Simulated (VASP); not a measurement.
# YN (Fm-3m) in VASP: further runs, part 2 of 3

VASP 6.6.1. Earlier steps stand in the parts before.

## (4) G0W0 quasiparticle levels, PBE

Contents of POSCAR:

```
YN
1.0
    0.0000000000      2.4385000000      2.4385000000
    2.4385000000      0.0000000000      2.4385000000
    2.4385000000      2.4385000000      0.0000000000
Y N
1 1
Direct
    0.0000000000      0.0000000000      0.0000000000
    0.5000000000      0.5000000000      0.5000000000
```

Contents of INCAR.step1:

```
PREC = Accurate
ENCUT = 450
EDIFF = 1E-8
ISMEAR = 0
SIGMA = 0.01
LREAL = False
LASPH = True
NELM = 60
ALGO = Normal
LWAVE = True
LCHARG = False
GGA = PE
```

Contents of INCAR.step2:

```
PREC = Accurate
ENCUT = 450
EDIFF = 1E-8
ISMEAR = 0
SIGMA = 0.01
LREAL = False
LASPH = True
NELM = 1
ALGO = Exact
LWAVE = True
LCHARG = False
GGA = PE
NBANDS = 20
LOPTICS = True
ISTART = 1
```

Contents of INCAR.step3:

```
PREC = Accurate
ENCUT = 450
EDIFF = 1E-8
ISMEAR = 0
SIGMA = 0.01
LREAL = False
LASPH = True
ALGO = EVGW0
LWAVE = False
LCHARG = False
GGA = PE
NELMGW = 1
NBANDS = 20
ENCUTGW = 100
NOMEGA = 48
PRECFOCK = Fast
ISTART = 1
NBANDSGW = 16
```

Contents of KPOINTS:

```
Automatic mesh
0
Gamma
  3 3 3
```

Potentials or basis: VASP PAW PBE potentials, release 64 (Y_sv_GW, N_GW).

The run is started by

```console
> cat potpaw_PBE.64/Y_sv_GW/POTCAR potpaw_PBE.64/N_GW/POTCAR > POTCAR
> cp INCAR.step1 INCAR
> mpirun -np 1 vasp_std > vasp.out
> cp INCAR.step2 INCAR
> mpirun -np 1 vasp_std > vasp.out
> cp INCAR.step3 INCAR
> mpirun -np 1 vasp_std > vasp.out
```

OUTCAR:

```text
PREC = Accurate
   ENCUT = 450
   EDIFF = 1E-8
   ISMEAR = 0
   LREAL = False
   LASPH = True
   GGA = PE
   NELMGW = 1
   ENCUTGW = 100
   PRECFOCK = Fast
   ISTART = 1

 Found      4 irreducible k-points:

 Following reciprocal coordinates:
            Coordinates               Weight
  0.000000  0.000000  0.000000      1.000000
  0.333333  0.000000  0.000000      8.000000
  0.333333  0.333333  0.000000      6.000000
 -0.333333  0.333333  0.000000     12.000000
   k-points           NKPTS =      4   k-points in BZ     NKDIM =     27   number of bands    NBANDS=     20
   number of dos      NEDOS =    301   number of ions     NIONS =      2
   total plane-waves  NPLWV =  13824
   dimension x,y,z NGX =    24 NGY =   24 NGZ =   24
   dimension x,y,z NGXF=    48 NGYF=   48 NGZF=   48
   ions per type =               1   1
   NGX,Y,Z   is equivalent  to a cutoff of  11.57, 11.57, 11.57 a.u.
   NGXF,Y,Z  is equivalent  to a cutoff of  23.14, 23.14, 23.14 a.u.
 SYSTEM =  unknown system
   PREC   = accura    normal or accurate (medium, high low for compatibility)
   ISTART =      1    job   : 0-new  1-cont  2-samecut
   ICHARG =      0    charge: 1-file 2-atom 10-const
   ISPIN  =      1    spin polarized calculation?
   LNONCOLLINEAR =      F non collinear calculations
   LSORBIT =      F    spin-orbit coupling
   LASPH  =      T    aspherical Exc in radial PAW
   ENCUT  =  450.0 eV  33.07 Ry    5.75 a.u.   5.96  5.96  5.96*2*pi/ulx,y,z
   NELM   =     60;   NELMIN=  2; NELMDL=  0     # of ELM steps
   EDIFF  = 0.1E-07   stopping-criterion for ELM
   LREAL  =      F    real-space projection
   EDIFFG = 0.1E-06   stopping-criterion for IOM
   NSW    =      0    number of steps for IOM
   IBRION =     -1    ionic relax: 0-MD 1-quasi-New 2-CG
   NFREE  =      0    steps in history (QN), initial steepest desc. (CG)
   ISIF   =      0    stress and relaxation
   ISYM   =      3    0-nonsym 1-usesym 2-fastsym
   POTIM  = 0.5000    time-step for ionic-motion
   TEBEG  =    0.0;   TEEND  =   0.0 temperature during run
   PSTRESS=    0.0 pullay stress
   NELECT =      16.0000    total number of electrons
   NUPDOWN=      -1.0000    fix difference up-down
   EMIN   =  10.00;   EMAX   =-10.00  energy-range for DOS
   EFERMI =   0.00;   METHOD = LEGACY
   ISMEAR =     0;   SIGMA  =   0.01  broadening in eV -4-tet -1-fermi 0-gaus
   EFERMI_NEDOS =   21; number of points for ismear=-14 and -15
   IALGO  =     38    algorithm
   IMIX   =      4    mixing-type and parameters
     AMIX     =   0.40;   BMIX     =  1.00
     AMIX_MAG =   1.60;   BMIX_MAG =  1.00
  volume/ion in A,a.u.               =      14.50        97.85
  Fermi-wavevector in a.u.,A,eV,Ry     =   1.342710  2.537353 24.529520  1.802869
  Thomas-Fermi vector in A             =   2.470842
   LORBIT       =      0    0 simple, 1 ext, 2 COOP (PROOUT), +10 PAW based schemes
   GGA     = PE    functional components
   LHFCALC =     T    Hartree Fock is set to
   PRECFOCK=fast      Normal, Fast or Accurate (Low or Medium for compatibility)
   ENCUT4O =  -1.0   cutoff for four orbital integrals eV
   NKREDX  =     1    reduce k-point grid by
   NKREDY  =     1    reduce k-point grid by
   NKREDZ  =     1    reduce k-point grid by
   AEXX    =    1.0000 exact exchange contribution
   HFSCREEN=    0.0000 screening length (either q_TF or 0.3 A-1)
   HFSCREENC=   0.0000 screening length for correlation (either q_TF or 0.3 A-1)
   ENCUTFOCK=  -1.0 apply spherical cutoff to Coloumb kernel
   IVDW    =     0    specifies the selected vdW correction
   LEPSILON=     F    determine dielectric tensor
   LRPA    =     F    only Hartree local field effects (RPA)
   LRPAFORCE           =     F    calculate RPA forces
   ENCUTGW             = 100.0    cutoff for response function in eV
   ENCUTGWSOFT         =  80.0    soft cutoff for Coulomb kernel in GW response function in eV
   ENCUTLF             =  -1.0    cutoff for local field effects
   NELMGW              =     1    number of iterations in solving QP/BSE equation
   NELMHF              =     1    number of iterations in the inner HF iteration
   NKREDLFX            =     1    NKREDLFY  =   1   NKREDLFZ  =   1
 non-spin polarized calculation
 Gauss-broadening in eV      SIGMA  =   0.01
  energy-cutoff  :      450.00
  volume of cell :       29.00
 maximum number of plane-waves:       634
  NGX = 14; NGY = 14; NGZ = 14
   NGX = 11   NGY = 11   NGZ = 11
 maximum number of plane-waves:        72
 NGX is ok and might be reduce to    14

 QP shifts <psi_nk| G(iteration)W_0 |psi_nk>: iteration 1
 for sc-GW calculations column KS-energies equals QP-energies in previous step
 and V_xc(KS)=  KS-energies - (<T + V_ion + V_H > + <T+V_H+V_ion>^1  + <V_x>^1)

 k-point   1 :       0.0000    0.0000    0.0000
  band No.  KS-energies  QP-energies   sigma(KS)   V_xc(KS)     V^pw_x(r,r')   Z            occupation Imag(sigma)

      1     -33.1403     -34.0189     -20.6613     -19.2364     -31.8877       0.6166       2.0000       1.6123
      2     -12.7957     -13.7362     -19.5310     -18.2226     -25.4885       0.7188       2.0000       0.5877
      3     -12.7957     -13.7362     -19.5310     -18.2226     -25.4885       0.7188       2.0000       0.5877
      4     -12.7957     -13.7362     -19.5310     -18.2226     -25.4885       0.7188       2.0000       0.5877
      5      -5.0720      -5.5742     -16.6737     -15.8803     -25.0804       0.6330       2.0000       1.4125
      6       7.8537       8.4520     -15.6900     -16.5049     -20.0026       0.7342       2.0000       0.2660
[... 8 lines left out ...]
     15      18.5421      19.4189      -7.0720      -8.1455      -2.3117       0.8168       0.0000      -0.7298
     16      31.1484      34.7632      -9.8719     -14.1054      -5.5388       0.8539       0.0000      -1.4306

 k-point   2 :       0.3333    0.0000    0.0000
  band No.  KS-energies  QP-energies   sigma(KS)   V_xc(KS)     V^pw_x(r,r')   Z            occupation Imag(sigma)

      1     -33.0482     -33.9274     -20.7293     -19.3143     -31.9280       0.6213       2.0000       1.6245
      2     -13.6801     -14.5689     -18.6963     -17.4476     -25.2607       0.7117       2.0000       0.9180
      3     -12.8603     -13.8072     -19.4775     -18.1648     -25.4267       0.7213       2.0000       0.5849
      4     -12.8603     -13.8072     -19.4775     -18.1648     -25.4267       0.7213       2.0000       0.5849
      5      -3.7379      -4.2401     -17.7885     -17.0622     -25.6066       0.6915       2.0000       1.2577
      6       4.4756       4.6671     -13.2407     -13.5029     -17.6055       0.7304       2.0000       0.4017
[... 8 lines left out ...]
     15      21.7567      23.6952      -9.9269     -12.3662      -5.0945       0.7947       0.0000      -0.9312
     16      23.8627      25.9741      -8.9394     -11.4881      -4.5627       0.8284       0.0000      -0.8755

 k-point   3 :       0.3333    0.3333    0.0000
  band No.  KS-energies  QP-energies   sigma(KS)   V_xc(KS)     V^pw_x(r,r')   Z            occupation Imag(sigma)

      1     -33.0191     -33.9007     -20.7551     -19.3409     -31.9419       0.6234       2.0000       1.6373
      2     -13.5139     -14.4448     -18.8748     -17.5638     -25.2122       0.7101       2.0000       0.7808
      3     -13.0458     -13.9879     -19.3281     -18.0101     -25.3779       0.7147       2.0000       0.6257
      4     -13.0458     -13.9879     -19.3281     -18.0101     -25.3779       0.7147       2.0000       0.6257
      5      -4.3725      -4.8592     -17.3139     -16.5809     -25.4921       0.6640       2.0000       1.3475
      6       5.3481       5.6123     -14.2608     -14.6266     -18.8404       0.7222       2.0000       0.3553
[... 8 lines left out ...]
     15      22.4395      24.5609      -9.3983     -12.0201      -5.1258       0.8091       0.0000      -0.7046
     16      24.3138      26.3609      -9.0856     -11.6246      -4.5165       0.8063       0.0000      -0.8955

 k-point   4 :      -0.3333    0.3333    0.0000
  band No.  KS-energies  QP-energies   sigma(KS)   V_xc(KS)     V^pw_x(r,r')   Z            occupation Imag(sigma)

      1     -32.9879     -33.8709     -20.7781     -19.3688     -31.9563       0.6265       2.0000       1.6419
      2     -13.5386     -14.4468     -18.8430     -17.5697     -25.2671       0.7133       2.0000       0.8344
      3     -13.4134     -14.3606     -19.0014     -17.6667     -25.2020       0.7097       2.0000       0.7042
      4     -12.9876     -13.9364     -19.3773     -18.0557     -25.3788       0.7179       2.0000       0.6045
      5      -3.9481      -4.4241     -17.6515     -16.9502     -25.6596       0.6787       2.0000       1.2972
      6       5.0113       5.2641     -13.6008     -13.9479     -17.9221       0.7284       2.0000       0.3627
[... 8 lines left out ...]
     15      20.7814      22.7732     -10.6097     -13.1565      -5.7811       0.7821       0.0000      -0.8746
     16      20.8203      22.7985     -10.9101     -13.4698      -6.0424       0.7728       0.0000      -0.8313
```

Run time: 14 s. Hardware: 1 thread of Intel Xeon Platinum 8488C (Sapphire Rapids), shared host; peak memory 0.17 GiB.

The run converged, but some of its settings lie outside the range that counts as converged, so its numbers aren't taken as properties of the crystal.

Results:

- Band gap on the k mesh, mean-field level: 0.52 eV, indirect (least direct gap 1.04 eV)
- Quasiparticle gap: 0.96 eV
- Least direct quasiparticle gap: 1.57 eV

Caveat: the k mesh is coarse (spacing up to 0.74 Å⁻¹), so the values aren't converged; bands, screening cutoff and mesh are small and nothing is extrapolated, so the quasiparticle values aren't converged; an odd mesh through Γ misses points on the zone boundary, where band edges often lie.

## (5) G0W0 quasiparticle levels, PBE

POSCAR is that of step 4.

INCAR.step1 is that of step 4.

INCAR.step2 is that of step 4.

INCAR.step3: that of step 4 with these lines changed.

```diff
@@ -13,3 +13,3 @@
 NBANDS = 20
-ENCUTGW = 100
+ENCUTGW = 150
 NOMEGA = 48
```

KPOINTS is that of step 4.

Potentials or basis: VASP PAW PBE potentials, release 64 (Y_sv_GW, N_GW).

The run is started by

```console
> cat potpaw_PBE.64/Y_sv_GW/POTCAR potpaw_PBE.64/N_GW/POTCAR > POTCAR
> cp INCAR.step1 INCAR
> mpirun -np 1 vasp_std > vasp.out
> cp INCAR.step2 INCAR
> mpirun -np 1 vasp_std > vasp.out
> cp INCAR.step3 INCAR
> mpirun -np 1 vasp_std > vasp.out
```

OUTCAR:

```text
PREC = Accurate
   ENCUT = 450
   EDIFF = 1E-8
   ISMEAR = 0
   LREAL = False
   LASPH = True
   GGA = PE
   NELMGW = 1
   ENCUTGW = 150
   PRECFOCK = Fast
   ISTART = 1

 Found      4 irreducible k-points:

 Following reciprocal coordinates:
            Coordinates               Weight
  0.000000  0.000000  0.000000      1.000000
  0.333333  0.000000  0.000000      8.000000
  0.333333  0.333333  0.000000      6.000000
 -0.333333  0.333333  0.000000     12.000000
   k-points           NKPTS =      4   k-points in BZ     NKDIM =     27   number of bands    NBANDS=     20
   number of dos      NEDOS =    301   number of ions     NIONS =      2
   total plane-waves  NPLWV =  13824
   dimension x,y,z NGX =    24 NGY =   24 NGZ =   24
   dimension x,y,z NGXF=    48 NGYF=   48 NGZF=   48
   ions per type =               1   1
   NGX,Y,Z   is equivalent  to a cutoff of  11.57, 11.57, 11.57 a.u.
   NGXF,Y,Z  is equivalent  to a cutoff of  23.14, 23.14, 23.14 a.u.
 SYSTEM =  unknown system
   PREC   = accura    normal or accurate (medium, high low for compatibility)
   ISTART =      1    job   : 0-new  1-cont  2-samecut
   ICHARG =      0    charge: 1-file 2-atom 10-const
[... 32 lines left out ...]
   LHFCALC =     T    Hartree Fock is set to
   PRECFOCK=fast      Normal, Fast or Accurate (Low or Medium for compatibility)
   ENCUT4O =  -1.0   cutoff for four orbital integrals eV
   NKREDX  =     1    reduce k-point grid by
   NKREDY  =     1    reduce k-point grid by
   NKREDZ  =     1    reduce k-point grid by
   AEXX    =    1.0000 exact exchange contribution
   HFSCREEN=    0.0000 screening length (either q_TF or 0.3 A-1)
   HFSCREENC=   0.0000 screening length for correlation (either q_TF or 0.3 A-1)
   ENCUTFOCK=  -1.0 apply spherical cutoff to Coloumb kernel
   IVDW    =     0    specifies the selected vdW correction
   LEPSILON=     F    determine dielectric tensor
   LRPA    =     F    only Hartree local field effects (RPA)
   LRPAFORCE           =     F    calculate RPA forces
   ENCUTGW             = 150.0    cutoff for response function in eV
   ENCUTGWSOFT         = 120.0    soft cutoff for Coulomb kernel in GW response function in eV
   ENCUTLF             =  -1.0    cutoff for local field effects
   NELMGW              =     1    number of iterations in solving QP/BSE equation
   NELMHF              =     1    number of iterations in the inner HF iteration
   NKREDLFX            =     1    NKREDLFY  =   1   NKREDLFZ  =   1
 non-spin polarized calculation
 Gauss-broadening in eV      SIGMA  =   0.01
  energy-cutoff  :      450.00
  volume of cell :       29.00
 maximum number of plane-waves:       634
  NGX = 14; NGY = 14; NGZ = 14
   NGX = 11   NGY = 11   NGZ = 11
 maximum number of plane-waves:       129

 QP shifts <psi_nk| G(iteration)W_0 |psi_nk>: iteration 1
 for sc-GW calculations column KS-energies equals QP-energies in previous step
 and V_xc(KS)=  KS-energies - (<T + V_ion + V_H > + <T+V_H+V_ion>^1  + <V_x>^1)

 k-point   1 :       0.0000    0.0000    0.0000
  band No.  KS-energies  QP-energies   sigma(KS)   V_xc(KS)     V^pw_x(r,r')   Z            occupation Imag(sigma)

      1     -33.1403     -33.8911     -20.4598     -19.2364     -31.8877       0.6137       2.0000       1.6971
      2     -12.7957     -13.6926     -19.4739     -18.2226     -25.4885       0.7168       2.0000       0.5907
      3     -12.7957     -13.6926     -19.4739     -18.2226     -25.4885       0.7168       2.0000       0.5907
      4     -12.7957     -13.6926     -19.4739     -18.2226     -25.4885       0.7168       2.0000       0.5907
      5      -5.0720      -5.5416     -16.6278     -15.8803     -25.0804       0.6283       2.0000       1.4559
      6       7.8537       8.4714     -15.6596     -16.5049     -20.0026       0.7308       2.0000       0.2672
[... 55 lines left out ...]
      2     -13.5386     -14.4016     -18.7849     -17.5697     -25.2671       0.7102       2.0000       0.8429
      3     -13.4134     -14.3195     -18.9479     -17.6667     -25.2020       0.7073       2.0000       0.7064
      4     -12.9876     -13.8960     -19.3241     -18.0557     -25.3788       0.7162       2.0000       0.6065
      5      -3.9481      -4.3881     -17.5985     -16.9502     -25.6596       0.6787       2.0000       1.3633
      6       5.0113       5.2830     -13.5737     -13.9479     -17.9221       0.7261       2.0000       0.3645
[... 8 lines left out ...]
     15      20.7814      22.8080     -10.5778     -13.1565      -5.7811       0.7859       0.0000      -0.8874
     16      20.8203      22.8184     -10.8876     -13.4698      -6.0424       0.7738       0.0000      -0.8398
```

OUTCAR.step2:

```text
PREC = Accurate
   ENCUT = 450
   EDIFF = 1E-8
   ISMEAR = 0
   LREAL = False
[... 532 lines left out ...]
     0.00000    67.52599    67.52599    67.52599     0.00000     0.00000    -0.00000
     0.78643   127.99206   127.99206   127.99206     0.00000     0.00000    -0.00000
     1.57286   -36.59313   -36.59313   -36.59313     0.00000     0.00000    -0.00000
     2.35929    -4.05724    -4.05724    -4.05724     0.00000     0.00000    -0.00000
     3.14572    -5.38287    -5.38287    -5.38287     0.00000     0.00000    -0.00000
     3.93215     7.66265     7.66265     7.66265     0.00000     0.00000    -0.00000
[... 92 lines left out ...]
    77.07019     0.87829     0.87829     0.87829    -0.00000     0.00000     0.00000
    77.85662     0.88094     0.88094     0.88094    -0.00000     0.00000     0.00000
```

Wall time 15 s (1 thread of Intel Xeon Platinum 8488C (Sapphire Rapids), shared host); peak memory 0.17 GiB.

The run converged, but some of its settings lie outside the range that counts as converged, so its numbers aren't taken as properties of the crystal.

What came out:

```yaml
Band_gap_on_the_k_mesh_mean-field_level: 0.52 eV, indirect (least direct gap 1.04 eV)
Quasiparticle_gap: 0.96 eV
Least_direct_quasiparticle_gap: 1.57 eV
```

Caveat: the k mesh is coarse (spacing up to 0.74 Å⁻¹), so the values aren't converged; bands, screening cutoff and mesh are small and nothing is extrapolated, so the quasiparticle values aren't converged; an odd mesh through Γ misses points on the zone boundary, where band edges often lie.

(Continued in part 3 of 3.)
